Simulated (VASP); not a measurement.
# CsSrF3 (P4/mmm) in VASP: further runs, part 2 of 2

VASP 6.6.1. Earlier steps stand in the parts before.

### Step 4. Single point, PBEsol (strain +0.0150 x Voigt [1, 1, 0, 0, 0, 0], atoms carried along)

The input, INCAR:

```
ALGO = Fast
EDIFF = 1E-7
ENCUT = 520
GGA = PS
ISIF = 2
ISMEAR = 0
LASPH = True
LCHARG = False
LREAL = False
LWAVE = False
NBANDS = 28
NELM = 100
PREC = Accurate
SIGMA = 0.05
```

The input, KPOINTS:

```
k-points
0
Gamma
  6 6 6
```

The input, POSCAR:

```
CsSrF3
1.0
    4.8346957152      0.0000000000      0.0000000000
    0.0000000000      4.8346957152      0.0000000000
    0.0000000000      0.0000000000      4.7632470100
Cs Sr F
1 1 3
Direct
    0.0000000000      0.0000000000      0.0000000000
    0.5000000000      0.5000000000      0.5000000000
    0.0000000000      0.5000000000      0.5000000000
    0.5000000000      0.0000000000      0.5000000000
    0.5000000000      0.5000000000      0.0000000000
```

Potentials or basis: VASP PAW PBE potentials, release 64 (Cs_sv, Sr_sv, F).

Run with:

```bash
$ cat potpaw_PBE.64/Cs_sv/POTCAR potpaw_PBE.64/Sr_sv/POTCAR potpaw_PBE.64/F/POTCAR > POTCAR
$ mpirun -np 1 vasp_std > vasp.out
```

OUTCAR:

```text
EDIFF = 1E-7
   ENCUT = 520
   GGA = PS
   ISIF = 2
   ISMEAR = 0
   LASPH = True
   LREAL = False
   NELM = 100
   PREC = Accurate

 ion  position               nearest neighbor table
   1  0.000  0.000  0.000-
   2  0.500  0.500  0.500-   5 2.38   5 2.38   3 2.42   4 2.42   4 2.42   3 2.42
   3  0.000  0.500  0.500-   2 2.42   2 2.42
   4  0.500  0.000  0.500-   2 2.42   2 2.42
   5  0.500  0.500  0.000-   2 2.38   2 2.38

  LATTYP: Found a simple tetragonal cell.
 ALAT       =     4.8346957152
 C/A-ratio  =     0.9852216749

  Lattice vectors:

 A1 = (   4.8346957152,   0.0000000000,   0.0000000000)
 A2 = (   0.0000000000,   4.8346957152,   0.0000000000)
 A3 = (   0.0000000000,   0.0000000000,   4.7632470100)

Analysis of symmetry for initial positions (statically):
=====================================================================
 Subroutine PRICEL returns:
 Original cell was already a primitive cell.

 Routine SETGRP: Setting up the symmetry group for a
 simple tetragonal supercell.

 Subroutine GETGRP returns: Found 16 space group operations
 (whereof 16 operations were pure point group operations)
 out of a pool of 16 trial point group operations.

The static configuration has the point symmetry D_4h.

Analysis of symmetry for dynamics (positions and initial velocities):
=====================================================================
 Subroutine PRICEL returns:
 Original cell was already a primitive cell.

 Routine SETGRP: Setting up the symmetry group for a
 simple tetragonal supercell.

 Subroutine GETGRP returns: Found 16 space group operations
 (whereof 16 operations were pure point group operations)
 out of a pool of 16 trial point group operations.

The dynamic configuration has the point symmetry D_4h.

 Subroutine INISYM returns: Found 16 space group operations
 (whereof 16 operations are pure point group operations),
 and found     1 'primitive' translations

----------------------------------------------------------------------------------------

                                     Primitive cell

  volume of cell :     111.3375

  direct lattice vectors                    reciprocal lattice vectors
     4.834695715  0.000000000  0.000000000     0.206838250  0.000000000  0.000000000
     0.000000000  4.834695715  0.000000000     0.000000000  0.206838250  0.000000000
     0.000000000  0.000000000  4.763247010     0.000000000  0.000000000  0.209940824

  length of vectors
     4.834695715  4.834695715  4.763247010     0.206838250  0.206838250  0.209940824

  position of ions in fractional coordinates (direct lattice)
     0.000000000  0.000000000  0.000000000
     0.500000000  0.500000000  0.500000000
     0.000000000  0.500000000  0.500000000
     0.500000000  0.000000000  0.500000000
     0.500000000  0.500000000  0.000000000

  ion indices of the primitive-cell ions
   primitive index   ion index
                 1           1
                 2           2
                 3           3
                 4           4
                 5           5

----------------------------------------------------------------------------------------

 KPOINTS: k-points

Automatic generation of k-mesh.
 Grid dimensions read from file:
 generate k-points for:    6    6    6

 Generating k-lattice:

  Cartesian coordinates                     Fractional coordinates (reciprocal lattice)
     0.034473042  0.000000000  0.000000000     0.166666667  0.000000000  0.000000000
     0.000000000  0.034473042  0.000000000     0.000000000  0.166666667  0.000000000
     0.000000000  0.000000000  0.034990137     0.000000000  0.000000000  0.166666667

  Length of vectors
     0.034473042  0.034473042  0.034990137

  Shift w.r.t. Gamma in fractional coordinates (k-lattice)
     0.000000000  0.000000000  0.000000000

 Subroutine IBZKPT returns following result:
 ===========================================

 Found     40 irreducible k-points:

 Following reciprocal coordinates:
            Coordinates               Weight
  0.000000  0.000000  0.000000      1.000000
  0.166667  0.000000  0.000000      4.000000
  0.333333  0.000000  0.000000      4.000000
  0.500000  0.000000  0.000000      2.000000
  0.166667  0.166667  0.000000      4.000000
  0.333333  0.166667  0.000000      8.000000
[... 16 lines left out ...]
  0.333333  0.000000  0.333333      8.000000
  0.500000  0.000000  0.333333      4.000000
 [... further k-points ...]
   k-points           NKPTS =     40   k-points in BZ     NKDIM =     40   number of bands    NBANDS=     28
   number of dos      NEDOS =    301   number of ions     NIONS =      5
   total plane-waves  NPLWV =  46656
   dimension x,y,z NGX =    36 NGY =   36 NGZ =   36
   dimension x,y,z NGXF=    72 NGYF=   72 NGZF=   72
   ions per type =               1   1   3
   NGX,Y,Z   is equivalent  to a cutoff of  12.38, 12.38, 12.56 a.u.
   NGXF,Y,Z  is equivalent  to a cutoff of  24.76, 24.76, 25.13 a.u.
 SYSTEM =  unknown system
   PREC   = accura    normal or accurate (medium, high low for compatibility)
   ISTART =      0    job   : 0-new  1-cont  2-samecut
   ICHARG =      2    charge: 1-file 2-atom 10-const
   ISPIN  =      1    spin polarized calculation?
   LNONCOLLINEAR =      F non collinear calculations
   LSORBIT =      F    spin-orbit coupling
   LASPH  =      T    aspherical Exc in radial PAW
   ENCUT  =  520.0 eV  38.22 Ry    6.18 a.u.   8.99  8.99  8.86*2*pi/ulx,y,z
   NELM   =    100;   NELMIN=  2; NELMDL= -5     # of ELM steps
   EDIFF  = 0.1E-06   stopping-criterion for ELM
   LREAL  =      F    real-space projection
   EDIFFG = 0.1E-05   stopping-criterion for IOM
   NSW    =      0    number of steps for IOM
   IBRION =     -1    ionic relax: 0-MD 1-quasi-New 2-CG
   NFREE  =      0    steps in history (QN), initial steepest desc. (CG)
   ISIF   =      2    stress and relaxation
   ISYM   =      2    0-nonsym 1-usesym 2-fastsym
   POTIM  = 0.5000    time-step for ionic-motion
   TEBEG  =    0.0;   TEEND  =   0.0 temperature during run
   PSTRESS=    0.0 pullay stress
   NELECT =      40.0000    total number of electrons
   NUPDOWN=      -1.0000    fix difference up-down
   EMIN   =  10.00;   EMAX   =-10.00  energy-range for DOS
   EFERMI =   0.00;   METHOD = LEGACY
   ISMEAR =     0;   SIGMA  =   0.05  broadening in eV -4-tet -1-fermi 0-gaus
   EFERMI_NEDOS =   21; number of points for ismear=-14 and -15
   IALGO  =     68    algorithm
   IMIX   =      4    mixing-type and parameters
     AMIX     =   0.40;   BMIX     =  1.00
     AMIX_MAG =   1.60;   BMIX_MAG =  1.00
  volume/ion in A,a.u.               =      22.27       150.27
  Fermi-wavevector in a.u.,A,eV,Ry     =   1.163807  2.199277 18.428372  1.354447
  Thomas-Fermi vector in A             =   2.300353
   LORBIT       =      0    0 simple, 1 ext, 2 COOP (PROOUT), +10 PAW based schemes
   GGA     = PS    functional components
   LHFCALC =     F    Hartree Fock is set to
   AEXX    =    0.0000 exact exchange contribution
   IVDW    =     0    specifies the selected vdW correction
   LEPSILON=     F    determine dielectric tensor
   LRPA    =     F    only Hartree local field effects (RPA)
 non-spin polarized calculation
 RMM-DIIS sequential band-by-band and
 Gauss-broadening in eV      SIGMA  =   0.05
  energy-cutoff  :      520.00
  volume of cell :      111.34
 maximum number of plane-waves:      3020
 NGX is ok and might be reduce to    36
   NGX = 17   NGY = 17   NGZ = 17

 number of electron      39.9999964 magnetization

 Free energy of the ion-electron system (eV)
  ---------------------------------------------------
  ext. energy  EPLUGINS =         0.00000000
  ---------------------------------------------------
  free energy    TOTEN  =       -25.68188577 eV

  energy without entropy =      -25.68188577  energy(sigma->0) =      -25.68188577

 E-fermi :  -2.1763     XC(G=0):  -8.6060

 val. band max:       -2.3831273102   @ k =   0.5000   0.5000   0.5000
 cond. band min:       3.6981090071   @ k =   0.0000   0.0000   0.0000
 fundamental gap:      6.0812363174
 Fermi energy:        -2.1762950441

 k-point     1 :       0.0000    0.0000    0.0000
  band No.  band energies     occupation
      1     -32.3361      2.00000
      2     -21.2409      2.00000
      3     -21.1688      2.00000
      4     -21.1332      2.00000
      5     -20.3291      2.00000
      6     -14.6148      2.00000
[... 20 lines left out ...]
     27       9.6202      0.00000
[... 691 lines left out ...]
      6     -14.5733      2.00000
[... 20 lines left out ...]
     27       8.1874      0.00000
     28       9.2674      0.00000

 [... further k-points ...]
[... 5 lines left out ...]
  --------------------------------------------------------------------------------------
  -------------------------------------------------------------------------------------
  Total       -1.3838006     -1.3838006     -0.6697163      0.0000000      0.0000000      0.0000000
  in kB      -19.9132759    -19.9132759     -9.6374035      0.0000000      0.0000000      0.0000000
  external PRESSURE =     -16.4879851 kB  Pullay stress =       0.0000000 kB

 VOLUME and BASIS-vectors are now :
 -----------------------------------------------------------------------------
  energy-cutoff  :      520.00
  volume of cell :      111.34
      direct lattice vectors                 reciprocal lattice vectors
     4.834695715  0.000000000  0.000000000     0.206838250  0.000000000  0.000000000
     0.000000000  4.834695715  0.000000000     0.000000000  0.206838250  0.000000000
     0.000000000  0.000000000  4.763247010     0.000000000  0.000000000  0.209940824

 POSITION                                       TOTAL-FORCE (eV/Angst)
 -----------------------------------------------------------------------------------
      0.00000      0.00000      0.00000         0.000000      0.000000      0.000000
      2.41735      2.41735      2.38162         0.000000      0.000000      0.000000
      0.00000      2.41735      2.38162         0.000000      0.000000      0.000000
      2.41735      0.00000      2.38162         0.000000      0.000000      0.000000
      2.41735      2.41735      0.00000         0.000000      0.000000      0.000000
 -----------------------------------------------------------------------------------
    total drift:                                0.000000      0.000000      0.000000

  FREE ENERGIE OF THE ION-ELECTRON SYSTEM (eV)
  ---------------------------------------------------
  free  energy   TOTEN  =       -25.6818857725 eV

  energy  without entropy=      -25.6818857725  energy(sigma->0) =      -25.68188577
```

OSZICAR:

```text
N       E                     dE             d eps       ncg     rms          rms(c)
DAV:   1     0.271018301401E+03    0.27102E+03   -0.21015E+04  2240   0.132E+03
DAV:   2    -0.994152435220E+01   -0.28096E+03   -0.27357E+03  2808   0.293E+02
DAV:   3    -0.279887075691E+02   -0.18047E+02   -0.17992E+02  2996   0.760E+01
[... 14 lines left out ...]
RMM:  18    -0.256818843092E+02   -0.13966E-05   -0.12413E-05  3301   0.102E-02    0.260E-03
RMM:  19    -0.256818851406E+02   -0.83142E-06   -0.62963E-06  3023   0.720E-03    0.548E-04
RMM:  20    -0.256818854404E+02   -0.29985E-06   -0.30107E-06  2736   0.471E-03    0.146E-03
RMM:  21    -0.256818857159E+02   -0.27553E-06   -0.13637E-06  2570   0.375E-03    0.414E-04
RMM:  22    -0.256818857725E+02   -0.56571E-07   -0.69983E-07  2096   0.251E-03
   1 F= -.25681886E+02 E0= -.25681886E+02  d E =-.218256E-10
```

It took 67 s on 1 thread of Intel Xeon 6975P-C (Granite Rapids), shared host; peak memory 0.28 GiB.

Results:

* Free energy: -25.6819 eV
* Pressure: -1.6 GPa
* Band gap on the k mesh: 6.08 eV, indirect (least direct gap 6.10 eV)

Stress tensor (GPa, compression positive):
```
-1.99  0.00  0.00
 0.00 -1.99  0.00
 0.00  0.00 -0.96
```

Levels at points of the mesh, in eV from the valence-band top:
```tsv
k point	band 17	band 18	band 19	band 20	band 21	band 22	band 23	band 24
(0.00, 0.00, 0.00)	-0.26	-0.03	-0.03	-0.02	6.08	7.61	7.64	8.46
(0.50, 0.00, 0.00)	-0.36	-0.35	-0.06	-0.04	7.71	8.39	8.96	9.39
(0.50, 0.50, 0.00)	-0.28	-0.28	-0.07	-0.01	8.03	8.41	8.90	8.90
(0.00, 0.00, 0.50)	-0.44	-0.39	-0.05	-0.05	7.75	8.47	8.97	9.35
(0.50, 0.00, 0.50)	-0.22	-0.21	-0.08	-0.02	8.01	8.46	8.82	8.85
(0.50, 0.50, 0.50)	-0.58	-0.01	-0.01	0.00	8.33	8.35	8.35	10.17
```

Caveat: the PAW data sets were made with another functional, which shifts forces and pressure a little; spin-orbit coupling is left out, which moves the levels of the heavy elements.

### Step 5. Overview

| cell | gap on the mesh (eV) | pressure (GPa) |
| --- | --- | --- |
| strain +0.0200 x Voigt [1, 1, 0, 0, 0, 0], atoms carried along | 6.03 | -2.0 |
| strain -0.0200 x Voigt [1, 1, 0, 0, 0, 0], atoms carried along | 6.33 | 1.4 |
| strain +0.0150 x Voigt [1, 1, 0, 0, 0, 0], atoms carried along | 6.08 | -1.6 |

Alike in all rows: task single point; level PBEsol; potentials or basis VASP PAW PBE potentials, release 64 (Cs_sv, Sr_sv, F); no spin polarisation; k mesh 6 × 6 × 6; cutoff (eV) 520; smearing gaussian 0.05 eV.

Caveats: the PAW data sets were made with another functional, which shifts forces and pressure a little; spin-orbit coupling is left out, which moves the levels of the heavy elements.

Absolute energies hang on the potentials; compare differences alone.
